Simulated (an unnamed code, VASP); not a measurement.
# ZnO (P6_3mc) in two plane-wave programs

Wanted: the spread between two codes on one cell, functional and k mesh. The cell is taken from a series of runs on this material, whose earlier steps may have relaxed, scaled, displaced or heated it; both programs get it as it stands.

Main program and level: unnamed code; plane waves, with VASP 6.6.1 beside it; PBE0 form with 30 % exact exchange.

**1. Set-up**

The structure is hexagonal, space group P6_3mc (No. 186). Conventional cell: a = 3.231 Å, b = 3.231 Å, c = 5.215 Å, α = 90.00°, β = 90.00°, γ = 120.00°. Zn has 4 O at 1.97 to 1.98 Å nearest. Nearest to O lie 4 Zn at 1.97 to 1.98 Å. Farther neighbours and most contacts between anions are not listed.

Structure file:

```xyz
4
Lattice="3.2312 0.0000 0.0000 -1.6156 2.7983 0.0000 0.0000 0.0000 5.2151" Properties=species:S:1:pos:R:3 pbc="T T T"
Zn    1.6156    0.9328    2.6109
Zn    0.0000    1.8656    0.0033
O     1.6156    0.9328    4.5876
O     0.0000    1.8656    1.9800
```

**2. VASP: single point, PBE0 form with 30 % exact exchange**

With cell and atoms fixed, the geometry can't cause a difference; cores, projectors, grids and the points listed under the comparison can.

Lines of VASP's logs that name or quote its potential files are left out.

The run reads the wave functions of an earlier VASP run, which isn't shown here.

INCAR reads:

```
SYSTEM = ZnO
PREC = Accurate
ENCUT = 520
EDIFF = 1E-06
NELM = 100
ISMEAR = 0
SIGMA = 0.01
LREAL = .FALSE.
ALGO = Normal
LHFCALC = .TRUE.
AEXX = 0.3
GGA = PE
LASPH = .TRUE.
NBANDS = 24
PRECFOCK = Fast
LORBIT = 11
LWAVE = .FALSE.
LCHARG = .FALSE.
KPAR = 2
NCORE = 2
ISIF = 2
```

POSCAR reads:

```
ZnO
1.0
    3.2312179551      0.0000000000      0.0000000000
   -1.6156089775      2.7983168343      0.0000000000
    0.0000000000      0.0000000000      5.2151142300
Zn O
2 2
Direct
    0.6666700000      0.3333300000      0.5006400000
    0.3333300000      0.6666700000      0.0006400000
    0.6666700000      0.3333300000      0.8796700000
    0.3333300000      0.6666700000      0.3796700000
```

KPOINTS reads:

```
Automatic mesh
0
Gamma
3 3 2
0 0 0
```

PAW data sets: Zn and O (PBE family, release 64).

Started as:

```console
$ mpirun -np 4 vasp_std
```

Numbers of over 12 decimals in the logs are rounded to 6 here.

The program printed:

```text
[banner, memory and clock lines left out]
running    4 mpi-ranks, on    1 nodes
 distrk:  each k-point on    2 cores,    2 groups
 distr:  one band on    2 cores,    1 groups

 POSCAR found type information on POSCAR ZnO
 POSCAR found :  2 types and       4 ions
 LDA part: xc-table for (Slater+PW92), standard interpolation
 found WAVECAR, reading the header
 POSCAR, INCAR and KPOINTS ok, starting setup
 FFT: planning ... GRIDC
 FFT: planning ... GRID_SOFT
 FFT: planning ... GRID
 reading WAVECAR
 the WAVECAR file was read successfully
 initial charge from wavefunction
 entering main loop
       N       E                     dE             d eps       ncg     rms          rms(c)
DAV:   1    -0.251928641703E+02   -0.25193E+02   -0.14609E+00   488   0.451E+01    0.259E+00
DAV:   2    -0.251947827648E+02   -0.19186E-02   -0.67805E-01   464   0.133E+01    0.101E+00
DAV:   3    -0.251937817321E+02    0.10010E-02   -0.66935E-02   504   0.473E+00    0.510E-01
DAV:   4    -0.251943494758E+02   -0.56774E-03   -0.88091E-03   424   0.740E-01    0.290E-01
DAV:   5    -0.251939712873E+02    0.37819E-03   -0.37612E-04   496   0.366E-01    0.169E-01
DAV:   6    -0.251938349252E+02    0.13636E-03   -0.12831E-04   584   0.184E-01    0.992E-02
DAV:   7    -0.251937938112E+02    0.41114E-04   -0.31020E-05   504   0.575E-02    0.587E-02
DAV:   8    -0.251937798073E+02    0.14004E-04   -0.75142E-06   392   0.279E-02    0.347E-02
DAV:   9    -0.251937748156E+02    0.49917E-05   -0.20890E-06   312   0.141E-02    0.205E-02
DAV:  10    -0.251937729766E+02    0.18390E-05   -0.79227E-07   240   0.908E-03    0.121E-02
DAV:  11    -0.251937722147E+02    0.76193E-06   -0.33024E-07   208   0.572E-03
   1 F= -.25193772E+02 E0= -.25193772E+02  d E =-.158177E-19
```

OUTCAR, selected parts (step 2):

```text
ion  position               nearest neighbor table
   1  0.667  0.333  0.501-   4 1.97   4 1.97   4 1.97   3 1.98
   2  0.333  0.667  0.001-   3 1.97   3 1.97   3 1.97   4 1.98
   3  0.667  0.333  0.880-   2 1.97   2 1.97   2 1.97   1 1.98
   4  0.333  0.667  0.380-   1 1.97   1 1.97   1 1.97   2 1.98

  LATTYP: Found a hexagonal cell.
 ALAT       =     3.2312179551
 C/A-ratio  =     1.6139778568

 Subroutine GETGRP returns: Found  4 space group operations
 (whereof  2 operations were pure point group operations)

The static configuration has the point symmetry C_1h.
 The point group associated with its full space group is C_2v.

 Found      8 irreducible k-points:

   k-points           NKPTS =      8   k-points in BZ     NKDIM =     18   number of bands    NBANDS=     24

   dimension x,y,z NGX =    24 NGY =   24 NGZ =   40
   dimension x,y,z NGXF=    48 NGYF=   48 NGZF=   80

   ENCUT  =  520.0 eV  38.22 Ry    6.18 a.u.   6.01  6.01  9.70*2*pi/ulx,y,z

   NELECT =      36.0000    total number of electrons

 k-points in reciprocal lattice and weights: Automatic mesh
   0.00000000  0.00000000  0.00000000       0.056
   0.33333333  0.00000000  0.00000000       0.222
  -0.33333333  0.33333333  0.00000000       0.111
   0.33333333  0.33333333  0.00000000       0.111
   0.00000000  0.00000000  0.50000000       0.056
   0.33333333  0.00000000  0.50000000       0.222
  -0.33333333  0.33333333  0.50000000       0.111
   0.33333333  0.33333333  0.50000000       0.111

  exchange ACFDT corr.  =         0.00000000  see jH, gK, PRB 81, 115126

 average (electrostatic) potential at core
       1 -26.2223       2 -26.2223       3 -65.0112       4 -65.0112

 E-fermi :  -0.6815

 k-point     1 :       0.0000    0.0000    0.0000
  band No.  band energies     occupation
    ...
     14      -1.6097      2.00000
     15      -1.6095      2.00000
     16      -0.7865      2.00000
     17      -0.7433      2.00000
     18      -0.7433      2.00000
     19       3.1034      0.00000
     20       7.9010      0.00000
     21      10.9586      0.00000
     22      15.7519      0.00000
     23      15.7520      0.00000
    ...

 k-point     2 :       0.3333    0.0000    0.0000
  band No.  band energies     occupation
    ...
     14      -4.3671      2.00000
     15      -3.3109      2.00000
     16      -2.7651      2.00000
     17      -1.6158      2.00000
     18      -1.3939      2.00000
     19       6.7496      0.00000
     20      10.2114      0.00000
     21      10.4768      0.00000
     22      11.6471      0.00000
     23      13.9919      0.00000
    ...

 k-point     3 :      -0.3333    0.3333    0.0000
  band No.  band energies     occupation
    ...
     14      -4.3671      2.00000
     15      -3.3108      2.00000
     16      -2.7651      2.00000
     17      -1.6157      2.00000
     18      -1.3939      2.00000
     19       6.7496      0.00000
     20      10.2112      0.00000
     21      10.4767      0.00000
     22      11.6471      0.00000
     23      13.9920      0.00000
    ...

  Total        0.7158996      0.7180222      0.2891808      0.0018382      0.0000000      0.0000000
  in kB       24.3240419     24.3961611      9.8254632      0.0624570      0.0000000      0.0000000
  external PRESSURE =      19.5152221 kB  Pullay stress =       0.0000000 kB

  energy-cutoff  :      520.00
  volume of cell :       47.15
      direct lattice vectors                 reciprocal lattice vectors
     3.231217955  0.000000000  0.000000000     0.309480825  0.178678838  0.000000000
    -1.615608977  2.798316834  0.000000000     0.000000000  0.357357676  0.000000000
     0.000000000  0.000000000  5.215114230     0.000000000  0.000000000  0.191750354

 POSITION                                       TOTAL-FORCE (eV/Angst)
 -----------------------------------------------------------------------------------
      1.61563      0.93276      2.61089        -0.000283      0.000163      0.002087
     -0.00002      1.86555      0.00334         0.000283     -0.000163      0.002087
      1.61563      0.93276      4.58758        -0.000305      0.000176     -0.002087
     -0.00002      1.86555      1.98002         0.000305     -0.000176     -0.002087
 -----------------------------------------------------------------------------------
    total drift:                                0.000001      0.000028      0.000766

  FREE ENERGIE OF THE ION-ELECTRON SYSTEM (eV)
  ---------------------------------------------------
  free  energy   TOTEN  =       -25.1937722147 eV

  energy  without entropy=      -25.1937722147  energy(sigma->0) =      -25.19377221

 total charge
# of ion       s       p       d       tot
------------------------------------------
    1        0.419   0.491   9.949  10.858
    2        0.419   0.491   9.949  10.858
    3        1.547   3.519   0.000   5.066
    4        1.547   3.519   0.000   5.066
--------------------------------------------------
tot          3.931   8.019  19.897  31.847

[... 3 further parts left out ...]
```

The k-mesh is coarse for unscreened exact exchange, which converges slowly with it.

**3. The unnamed code: single point, PBE0 form with 30 % exact exchange**

The unnamed code runs on its PAW soft_1 files.

The same cell, functional and mesh now go to the unnamed code.

input.yaml reads:

```yaml
crystal:
  lattice:
    - [3.231217955078, 0.0, 0.0]
    - [-1.615608977539, 2.798316834262, 0.0]
    - [0.0, 0.0, 5.21511423]
  atoms:
    - { symbol: Zn, position: [0.6666666666667, 0.3333333333333, 0.500641] }
    - { symbol: Zn, position: [0.3333333333333, 0.6666666666667, 0.000641] }
    - { symbol: O, position: [0.6666666666667, 0.3333333333333, 0.879669] }
    - { symbol: O, position: [0.3333333333333, 0.6666666666667, 0.379669] }
basis:
  ecutwfc: 420.0
  ecutrho_ratio: 4
  xc_grid: 2
  fft_grid_basis: typed
  precision: f64
kpoints:
  mp_grid: { grid: [3, 3, 2] }
  band_path: { path: [VBM, CBM], npoints: 1 }
hamiltonian:
  xc: { preset: pbe0, exx: 0.3 }
  pseudopotentials:
    kind: paw
    paw: { folder: soft_1, O: "soft_1/O.paw", Zn: "soft_1/Zn.paw" }
scf:
  max_iter: 80
  occupations: { method: fixed }
output:
  forces: true
checkpoint:
  write: "../host.a30.run"
  compress: false
  write_wavefunctions: true
  write_every: 100000
```

Started as:

```console
$ dft run input.yaml --threads 32 --pin off --max-ram 84787MiB --backend cuda --events-out ev --progress --plain --runs-dir out --max-vram 78GiB
```

The program printed:

```text
Engine: dft, aarch64-unknown-linux-gnu
Pseudopotentials: kind: paw
Pseudopotential: Zn, paw, valence charge 12, recommended cutoff 420 eV (normal), soft_1/Zn.paw
Pseudopotential: O, paw, valence charge 6, recommended cutoff 420 eV (normal), soft_1/O.paw
Functional definition: unnamed
  parameter a_1 = 0.3
  exchange = (1 - a_1)*pbe_x + a_1*exact_x
  correlation = pbe_c
davidson cushion auto → on  (no smearing: the cushion is to keep the highest requested band from converging to the state above it; pin scf.eigensolver.cushion to override)
[...]
Crystal: 4 atoms, lattice volume = 47.155 Å³
Basis set: ecut = 420 eV, 941 PW (Γ), exchange–correlation on 48×48×72 points (8 copies of the dense FFT grid, shifted against one another)
Bands: 22, of which v1, the nominal top of the filled ones, is band 18 counted from 1 (17 counted from 0)
Symmetry: 12 space group operations
Space group: P63mc (ITA 186), of the structure as read, at distance tolerance 3.6e-5 Å
k-points: 6 of 18
Non-local potential: Zn, projectors of the file, l = 0: 2, l = 1: 2, l = 2: 3, l = 3: 1
Non-local potential: O, projectors of the file, l = 0: 2, l = 1: 2, l = 2: 1
PAW form: soft (Blöchl's): semilocal exchange-correlation on the pseudo side does not see the compensation charge
PAW frozen core: Zn, regenerated for the run's functional, and the local potential with it (the file was generated under x = pbe(κ = 0.804, μ = 0.219515), c = pbe(β = 0.066725))
PAW frozen core: O, regenerated for the run's functional, and the local potential with it (the file was generated under x = pbe(κ = 0.804, μ = 0.219515), c = pbe(β = 0.066725))
PAW one-centre angular grid: Zn, 590 points (default); XC on 64 Gauss nodes
PAW one-centre angular grid: O, 110 points (default); XC on 64 Gauss nodes
Initial density: superposition of atomic densities (chi_scale 0.1, normalization cell, long waves kept (reshape's long-wave potential 0.00 eV rms))
Initial wavefunctions: pseudopotential atomic-orbital guess
[...]
Functional: x = pbe(κ = 0.804, μ = 0.219515), c = pbe(β = 0.066725), warm-up for x = 0.7 pbe(κ = 0.804, μ = 0.219515) + 0.3 exact, c = pbe(β = 0.066725)
SCF iter   1: F=—  HF=-7774.443659 eV  |Δ(HF+E_count)|=         —  Δρ=1.14e-1  dr2=3.25e0  Hψ=451
preconditioner: auto → none  [insulator: Δε(μ)=1.291 eV  Ē_g=13.968 eV  n_scr=22 (ndim 8)  ℏωp=32.4 eV  f_vac=0.000]
SCF iter   2: F=—  HF=-7773.773283 eV  |Δ(HF+E_count)|=   6.70e-1  Δρ=3.82e-2  dr2=3.87e-1  Hψ=409
[...]
SCF iter   8: F=-7773.548981 eV  HF=-7773.548982 eV  |Δ(HF+E_count)|=   9.06e-6  Δρ=3.15e-5  dr2=2.45e-7  Hψ=420
SCF 1 stopped early in 8 iterations: F = -7773.548981 eV  dr2 = 2.45e-7
  greatest PAW one-centre occupation: 0.987 electrons in one spin orbital (limit 2), on the Zn atom at site 1 (counted from 0), in its partial waves of l = 2
[...]
Exchange kernel: α = 0.3000, full range, Wigner–Seitz truncation, v(0) = 3080.7210 eV·Å³, q-mesh 3×3×2, nearest image of the exchange supercell L = 9.69 Å, pair-density grid 18×18×30, without the augmentation charges, whose exchange is taken in its separable form by FFT convolution over the k-point mesh (sized by the pseudopotential files, 20×20×36 at the most), smooth part of the exact exchange by density-matrix con
Frozen-core exchange: fock
SCF iter   1: F=—  HF=-7773.763367 eV  |Δ(HF+E_count)|=         —  Δρ=2.92e-2  dr2=2.12e-1  Hψ=1269
preconditioner: auto → none  [insulator: Δε(μ)=3.896 eV  Ē_g=17.273 eV  n_scr=22 (ndim 8)  ℏωp=32.4 eV  f_vac=0.037]
SCF iter   2: F=—  HF=-7773.689272 eV  |Δ(HF+E_count)|=   7.41e-2  Δρ=7.02e-3  dr2=1.60e-2  Hψ=933
[...]
SCF iter   6: F=-7773.735710 eV  HF=-7773.735726 eV  |Δ(HF+E_count)|=   1.14e-4  Δρ=2.17e-4  dr2=1.89e-5  Hψ=572
SCF 2 stopped early in 6 iterations: F = -7773.735710 eV  dr2 = 1.89e-5
  Residual-converged pass: ⟨swp⟩=3.8  Hψ=389  notcnv=0  max |occ|·‖R‖ = 6.6e-6 eV (tolerance 6.7e-6 eV)  dr2=1.89e-5  dr2_onsite=9.25e-6  max |Δocc| = 0.0e0
  greatest PAW one-centre occupation: 0.990 electrons in one spin orbital (limit 2), on the Zn atom at site 1 (counted from 0), in its partial waves of l = 2
hybrid outer 1: dexx = +5.066e-2 eV, tail = 2.86e-4 eV
[...]
Exchange kernel: α = 0.3000, full range, Wigner–Seitz truncation, v(0) = 3080.7210 eV·Å³, q-mesh 3×3×2, nearest image of the exchange supercell L = 9.69 Å, pair-density grid 18×18×30, without the augmentation charges, whose exchange is taken in its separable form by FFT convolution over the k-point mesh (sized by the pseudopotential files, 20×20×36 at the most), smooth part of the exact exchange by density-matrix con
Frozen-core exchange: fock
SCF iter   1: F=—  HF=-7773.733868 eV  |Δ(HF+E_count)|=         —  Δρ=1.92e-4  dr2=1.03e-5  Hψ=313
[...]
SCF iter   6: F=-7773.733871 eV  HF=-7773.733871 eV  |Δ(HF+E_count)|=   7.12e-9  Δρ=2.78e-6  dr2=2.16e-9  Hψ=351
SCF 3 converged in 6 iterations: F = -7773.733871 eV  dr2 = 2.16e-9
  Residual-converged pass: ⟨swp⟩=3.7  Hψ=387  notcnv=0  max |occ|·‖R‖ = 4.2e-7 eV (tolerance 4.3e-7 eV)  dr2=2.11e-9  dr2_onsite=1.35e-9  max |Δocc| = 0.0e0
[...]
hybrid outer 2: dexx = +3.265e-6 eV, tail = 1.77e-7 eV, Δε = 1.30e-2 eV (about 5.01e-4 eV left of the loop's levels), ΔF = 2.21e-3 eV/Å (tail 1.19e-3)
[...]
Frozen-core exchange: fock
SCF iter   1: F=—  HF=-7773.733872 eV  |Δ(HF+E_count)|=         —  Δρ=9.30e-6  dr2=1.76e-8  Hψ=318
[...]
SCF iter   2: F=—  HF=-7773.733872 eV  |Δ(HF+E_count)|=   6.94e-9  Δρ=3.92e-6  dr2=4.52e-9  Hψ=444
SCF iter   3: F=—  HF=-7773.733872 eV  |Δ(HF+E_count)|=   1.20e-9  Δρ=4.57e-7  dr2=7.43e-10  Hψ=397
SCF iter   4: F=-7773.733872 eV  HF=-7773.733872 eV  |Δ(HF+E_count)|=   2.97e-9  Δρ=7.75e-7  dr2=2.65e-10  Hψ=493
SCF 4 converged in 4 iterations: F = -7773.733872 eV  dr2 = 2.65e-10
[...]
hybrid outer 3: dexx = +3.880e-9 eV, tail = 6.64e-10 eV, Δε = 1.86e-4 eV (about 2.08e-5 eV left of the loop's levels), ΔF = 3.41e-5 eV/Å (tail 5.88e-5)
[...]
NSCF: frozen V_eff on 28 k-points, pencils in batches of 32, up to order 100
[...]
NSCF: frozen V_eff on 28 k-points, pencils in batches of 32, up to order 100
[...]
NSCF: frozen V_eff on 2 k-points
[...]
NSCF: frozen V_eff on 3 k-points
[...]
NSCF: frozen V_eff on 3 k-points
[...]
NSCF: frozen V_eff on 3 k-points
[...]
NSCF: frozen V_eff on 3 k-points
[...]
NSCF: frozen V_eff on 3 k-points
[...]
NSCF: frozen V_eff on 2 k-points
hybrid SCF converged: 3 outer / 16 inner (+8 warm-up), last move |dexx| = 3.88e-9 eV, tail = 6.64e-10 eV
Stability not checked: this state was not tested for a lower state beside it, because the functional holds exact exchange (a hybrid, or Hartree-Fock), whose exchange loop this test does not read (fock_operator; see scf.lower_state_search)
Free energy (F): -7773.733872 eV
Frozen-core exchange: fock
Harris-Foulkes:  -7773.733872 eV  (|F-HF|=2.09e-10)
Internal energy: -7773.733872 eV  (E = F + TS)
E sigma→0 (E₀):  -7773.733872 eV
Fermi energy:    5.296067 eV
--- Per-component energies (eV) ---
  E_band       = -38.677767
  E_kinetic    = 631.508952
  E_local      = -4454.780417  (includes V_loc(G=0)·N_el)
  E_nonlocal   = 1768.578800
  E_hartree    = 1685.586481
  E_xc         = -216.065771
  E_vxc        = -205.251525  (∫ρ·V_xc dr)
  E_exx        = -165.608399  (= α·E_x^exact, valence–valence)
  E_paw        = -4052.218646  (= ΣΔE_a)
  E_vpaw       = -818.690398  (= ΣTr[D̂ρ^β])
  E_aug_tail   = 0.001154  (compensation charges beyond the density's cutoff)
  E_ewald      = -2972.050917
  E_core_change = 1.314891  (= ΣΔE_core)
  E_smearing   = -0.000000  (= −TS)
  E_closure    = -0.000000  (closes the sum)
  Σ components = -7773.733872   (vs F -7773.733872, Δ=-9.09e-13)
--- Forces (eV/Å), atoms counted from 1 ---
  atom   1  Zn     0.00000000    -0.00000000    -0.00050814
  atom   2  Zn     0.00000000     0.00000000    -0.00050814
  atom   3  O      0.00000000     0.00000000     0.00050606
  atom   4  O     -0.00000000    -0.00000000     0.00050606
  max |Σ_I F_I| component: 4.15e-6 eV/Å
--- Band table (eV; the first three rows and the last of 6) ---
  k-point 0: bands = ["-14.5254", "-13.7365", "-1.6722", "-1.6722", "-1.6393", "-1.4761", "-1.4761", "-0.7943", "-0.6433", "-0.6433", "-0.4473", "-0.4473", "0.1076", "4.4317", "4.4317", "5.2472", "5.2
  k-point 1: bands = ["-14.1410", "-14.1410", "-1.6688", "-1.6688", "-1.5991", "-1.5991", "-1.5991", "-1.5991", "-0.5250", "-0.5250", "-0.5250", "-0.5250", "2.7402", "2.7402", "4.8680", "4.8680", "4.8
  k-point 2: bands = ["-14.0012", "-13.5501", "-1.7542", "-1.4671", "-1.4602", "-1.1717", "-1.0604", "-0.8541", "-0.6931", "-0.5747", "-0.4155", "-0.1319", "0.9390", "1.6529", "2.7094", "3.2801", "4.4
  k-point 5: bands = ["-13.5821", "-13.5821", "-1.4606", "-1.4606", "-1.3491", "-1.3491", "-0.8247", "-0.8247", "-0.6418", "-0.6418", "-0.1059", "-0.1059", "1.0055", "1.0055", "2.2820", "2.2820", "3.9
  guard bands above this table: 2 of the run's 22 bands. The solve was not asked for them (output.publish_guard_bands: true or output.eigenvalues: true publishes all)
```

Run time: 10 s. Hardware: 1 × NVIDIA GB200 (shared by up to 2 runs) with 32 threads of Arm Neoverse V2, shared host; peak memory 1.2 GiB.

The column dr2 measures how far the density is from self-consistency, as an energy; F and HF (Harris–Foulkes) agree once it is small.

**4. Side by side**

Known differences besides the potentials themselves: exact exchange at q = 0 is treated differently, which shows on coarse meshes; VASP keeps PBE cores, the unnamed code makes them for the functional; fixed occupations in the unnamed code, narrow Gaussian smearing in VASP; the cutoff is 420 eV in the unnamed code and 520 eV in VASP; VASP takes a coarser grid for exact exchange (PRECFOCK = Fast). Total energies have different zeros and are not compared.

Compared:

```
              quantity  unnamed  VASP  difference
gap on the k mesh (eV)   3.815  3.847      -0.031
```

The largest component of a force difference here is 3 meV/Å. A gap on the mesh is an upper bound, since the band edges may lie between its points.

**5. Outcome**

```
difference in gap on the k mesh (single point, PBE0 form with 30 % exact exchange) : -0.031 eV
```

**Reading.** The difference in gap on the k mesh is -0.031 eV (single point, PBE0 form with 30 % exact exchange), within the 0.08 eV picked in this series as the mark of a large difference. How closely two codes agree says nothing of how well the functional describes the real material.

[Lines on the potential files, build, host, timing and source positions are cut from VASP's logs without a mark.]

[Logs are printed without paths, hosts, clocks, repeated set-up lines and the standing remarks that a program may print on its own settings, such as how far it seeks lower states.]

[Hosts, paths, dates, database ids (printed as entryN), source tags and the programs' standing remarks are cut or masked in the printed files.]

[VASP runs that did not converge can be left out without a line of their own.]
